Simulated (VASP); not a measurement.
# ZrBeB (P-6m2) in VASP: notebook, part 2 of 2

VASP 6.6.1. Earlier steps stand in the parts before.

**4. Single point, PBEsol (biaxial strain in the a-b plane, c and atoms relaxed: -6.0 %)**

INCAR

```
SYSTEM = ZrBeB
  PREC = Accurate
  ENCUT = 520
  EDIFF = 1E-7
  ISMEAR = 0
  SIGMA = 0.1
  LREAL = .FALSE.
  LASPH = .TRUE.
  NELM = 100
  ALGO = Normal
  ISIF = 2
  LWAVE = .FALSE.
  LCHARG = .TRUE.
  GGA = PS
  LELF = .TRUE.
  LVHAR = .TRUE.
  NBANDS = 16
```

KPOINTS

```
Automatic mesh
0
G
  15 15 12
  0 0 0
```

POSCAR

```
ZrBeB
1.0
    3.1913362376      0.0000000000      0.0000000000
   -1.5956681188      2.7637782538      0.0000000000
    0.0000000000      0.0000000000      3.5907982579
Zr Be B
1 1 1
Direct
    0.0000000000      0.0000000000      0.0000000000
    0.3333333333      0.6666666667      0.5000000000
    0.6666666667      0.3333333333      0.5000000000
```

Potentials or basis: VASP PAW PBE potentials, release 64 (Zr_sv, Be, B).

Launch:

```
$ cat potpaw_PBE.64/Zr_sv/POTCAR potpaw_PBE.64/Be/POTCAR potpaw_PBE.64/B/POTCAR > POTCAR
$ mpirun -np 1 vasp_std > vasp.out
```

OUTCAR:

```text
SYSTEM = ZrBeB
   PREC = Accurate
   ENCUT = 520
   EDIFF = 1E-7
   ISMEAR = 0
   LREAL = .FALSE.
   LASPH = .TRUE.
   NELM = 100
   ISIF = 2
   GGA = PS

 ion  position               nearest neighbor table
   1  0.000  0.000  0.000-   2 2.57   3 2.57   2 2.57   3 2.57   3 2.57   3 2.57   2 2.57   2 2.57
                             3 2.57   3 2.57   2 2.57   2 2.57
   2  0.333  0.667  0.500-   3 1.84   3 1.84   3 1.84   1 2.57   1 2.57   1 2.57   1 2.57   1 2.57
                             1 2.57
   3  0.667  0.333  0.500-   2 1.84   2 1.84   2 1.84   1 2.57   1 2.57   1 2.57   1 2.57   1 2.57
                             1 2.57

  LATTYP: Found a hexagonal cell.
 ALAT       =     3.1913362376
 C/A-ratio  =     1.1251707719

  Lattice vectors:

 A1 = (   3.1913362376,   0.0000000000,   0.0000000000)
 A2 = (  -1.5956681188,   2.7637782538,   0.0000000000)
 A3 = (   0.0000000000,   0.0000000000,   3.5907982579)

Analysis of symmetry for initial positions (statically):
=====================================================================
 Subroutine PRICEL returns:
 Original cell was already a primitive cell.

 Routine SETGRP: Setting up the symmetry group for a
 hexagonal supercell.

 Subroutine GETGRP returns: Found 12 space group operations
 (whereof 12 operations were pure point group operations)
 out of a pool of 24 trial point group operations.

The static configuration has the point symmetry D_3h.

Analysis of symmetry for dynamics (positions and initial velocities):
=====================================================================
 Subroutine PRICEL returns:
 Original cell was already a primitive cell.

 Routine SETGRP: Setting up the symmetry group for a
 hexagonal supercell.

 Subroutine GETGRP returns: Found 12 space group operations
 (whereof 12 operations were pure point group operations)
 out of a pool of 24 trial point group operations.

The dynamic configuration has the point symmetry D_3h.

 Subroutine INISYM returns: Found 12 space group operations
[... 121 lines left out ...]
  Fermi-wavevector in a.u.,A,eV,Ry     =   1.330461  2.514207 24.084040  1.770127
  Thomas-Fermi vector in A             =   2.459546
   LORBIT       =      0    0 simple, 1 ext, 2 COOP (PROOUT), +10 PAW based schemes
   GGA     = PS    functional components
   LHFCALC =     F    Hartree Fock is set to
   AEXX    =    0.0000 exact exchange contribution
   IVDW    =     0    specifies the selected vdW correction
   LEPSILON=     F    determine dielectric tensor
   LRPA    =     F    only Hartree local field effects (RPA)
 non-spin polarized calculation
 Gauss-broadening in eV      SIGMA  =   0.10
  energy-cutoff  :      520.00
  volume of cell :       31.67
 maximum number of plane-waves:       870
 NGX is ok and might be reduce to    24
   NGX = 11   NGY = 11   NGZ = 13

 number of electron      17.0000000 magnetization

 Free energy of the ion-electron system (eV)
  ---------------------------------------------------
  ext. energy  EPLUGINS =         0.00000000
  ---------------------------------------------------
  free energy    TOTEN  =       -21.60568153 eV

  energy without entropy =      -21.59860715  energy(sigma->0) =      -21.60214434

 E-fermi :   8.8227     XC(G=0): -12.1282

 val. band max:        8.8068267219   @ k =   0.2667   0.2667   0.1667
 cond. band min:       8.8255139893   @ k =   0.2000   0.1333   0.3333
 fundamental gap:      0.0186872675
 Fermi energy:         8.8227215161

 k-point     1 :       0.0000    0.0000    0.0000
  band No.  band energies     occupation
      1     -38.5364      2.00000
      2     -16.6956      2.00000
      3     -16.2415      2.00000
      4     -16.2415      2.00000
      5      -0.6977      2.00000
      6       7.5284      2.00000
[... 433 lines left out ...]
      3     -16.6376      2.00000
      4     -16.5261      2.00000
      5       2.6804      2.00000
      6       4.3415      2.00000
[... 8 lines left out ...]
     15      20.5929      0.00000
     16      21.3224      0.00000

 [... further k-points ...]

------------------------ aborting loop because EDIFF is reached ----------------------------------------

  FORCE on cell =-STRESS in cart. coord.  units (eV):
  Direction    XX          YY          ZZ          XY          YZ          ZX
  --------------------------------------------------------------------------------------
  -------------------------------------------------------------------------------------
  Total        5.6823708      5.6823708      0.0636729      0.0000000     -0.0000000      0.0000000
  in kB      287.4573301    287.4573301      3.2210571      0.0000000     -0.0000000      0.0000000
  external PRESSURE =     192.7119058 kB  Pullay stress =       0.0000000 kB

 VOLUME and BASIS-vectors are now :
 -----------------------------------------------------------------------------
  energy-cutoff  :      520.00
  volume of cell :       31.67
      direct lattice vectors                 reciprocal lattice vectors
     3.191336238  0.000000000  0.000000000     0.313348367  0.180911764  0.000000000
    -1.595668119  2.763778254  0.000000000     0.000000000  0.361823529  0.000000000
     0.000000000  0.000000000  3.590798258     0.000000000  0.000000000  0.278489608

 POSITION                                       TOTAL-FORCE (eV/Angst)
 -----------------------------------------------------------------------------------
      0.00000      0.00000      0.00000        -0.000000     -0.000000      0.000000
     -0.00000      1.84252      1.79540         0.000000     -0.000000      0.000000
      1.59567      0.92126      1.79540        -0.000000      0.000000      0.000000
 -----------------------------------------------------------------------------------
    total drift:                               -0.000000      0.000000      0.000000

  FREE ENERGIE OF THE ION-ELECTRON SYSTEM (eV)
  ---------------------------------------------------
  free  energy   TOTEN  =       -21.6056815273 eV

  energy  without entropy=      -21.5986071527  energy(sigma->0) =      -21.60214434
```

OSZICAR:

```text
N       E                     dE             d eps       ncg     rms          rms(c)
DAV:   1     0.965860705266E+02    0.96586E+02   -0.85270E+03  6048   0.101E+03
DAV:   2    -0.211774460609E+02   -0.11776E+03   -0.11131E+03  7936   0.278E+02
DAV:   3    -0.251835553116E+02   -0.40061E+01   -0.39773E+01  9728   0.446E+01
DAV:   4    -0.252337505221E+02   -0.50195E-01   -0.50182E-01  7208   0.487E+00
DAV:   5    -0.252347520612E+02   -0.10015E-02   -0.10015E-02  9240   0.493E-01    0.195E+01
DAV:   6    -0.216317041821E+02    0.36030E+01   -0.53046E+00  7528   0.183E+01    0.771E+00
DAV:   7    -0.216135624650E+02    0.18142E-01   -0.44774E-01  7688   0.442E+00    0.419E+00
DAV:   8    -0.216085695573E+02    0.49929E-02   -0.99044E-02  8400   0.199E+00    0.374E-01
DAV:   9    -0.216062938324E+02    0.22757E-02   -0.15224E-02  7264   0.721E-01    0.352E-01
DAV:  10    -0.216057825622E+02    0.51127E-03   -0.29946E-03  7136   0.502E-01    0.456E-02
DAV:  11    -0.216056876515E+02    0.94911E-04   -0.22397E-04  7456   0.147E-01    0.147E-02
DAV:  12    -0.216056819716E+02    0.56798E-05   -0.14730E-05  7536   0.292E-02    0.824E-03
DAV:  13    -0.216056815982E+02    0.37336E-06   -0.71407E-07  7944   0.744E-03    0.200E-03
DAV:  14    -0.216056815273E+02    0.70959E-07   -0.85845E-08  5184   0.236E-03
   1 F= -.21605682E+02 E0= -.21602144E+02  d E =-.707437E-02
```

stdout:

```text
POSCAR found type information on POSCAR ZrBeB
 POSCAR found :  3 types and       3 ions
 scaLAPACK will be used
 -----------------------------------------------------------------------------
|                                                                             |
|                                                                             |
|     You enforced a specific xc type in the INCAR file but a different       |
|     I HOPE YOU KNOW WHAT YOU ARE DOING!                                     |
|                                                                             |
 -----------------------------------------------------------------------------

 LDA part: xc-table for (Slater+PW92), standard interpolation
 POSCAR, INCAR and KPOINTS ok, starting setup
 FFT: planning ... GRIDC
 FFT: planning ... GRID_SOFT
 FFT: planning ... GRID
 WAVECAR not read
 entering main loop
```

Run time: 29 s. Hardware: 1 thread of Intel Xeon 6975P-C (Granite Rapids), shared host; peak memory 0.23 GiB.

Results:

| Item | Value |
| --- | --- |
| Free energy | -21.6057 eV |
| Pressure | 19.3 GPa |
| Band gap on the k mesh | none (metal or under the smearing width) |

Levels at points of the mesh, in eV from the Fermi level:
| k point | band 5 | band 6 | band 7 | band 8 | band 9 | band 10 | band 11 | band 12 | band 13 | band 14 |
| --- | --- | --- | --- | --- | --- | --- | --- | --- | --- | --- |
| (0.00, 0.00, 0.00) | -9.52 | -1.29 | -0.34 | -0.34 | -0.08 | 4.55 | 4.55 | 5.76 | 5.76 | 7.82 |
| (0.00, 0.00, 0.50) | -7.26 | -5.17 | 1.48 | 1.48 | 1.94 | 1.94 | 2.82 | 2.82 | 3.09 | 7.61 |

Caveat: so large a pressure means that the cell lies far from this level's equilibrium, or that cutoff or potentials fall short; the potentials were made for another functional, which shifts forces and pressure.

**5. The runs side by side**

```tsv
task	cell	cutoff (eV)	gap on the mesh (eV)	pressure (GPa)
single point	P-6m2, 11.48 Å³/atom	520	none	0.3
relaxation of cell and atoms	relaxed	600	none	0.0
single point	biaxial strain in the a-b plane, c and atoms relaxed: -6.0 %	520	none	19.3
```

Alike in all rows: level PBEsol; potentials or basis VASP PAW PBE potentials, release 64 (Zr_sv, Be, B); no spin polarisation; k mesh 15 × 15 × 12; smearing gaussian 0.1 eV.

Caveats: the PAW data sets were made with another functional, which shifts forces and pressure a little (some runs); so large a pressure means that the cell lies far from this level's equilibrium, or that cutoff or potentials fall short (some runs); the potentials were made for another functional, which shifts forces and pressure (some runs).

Absolute energies hang on the potentials; compare differences alone.
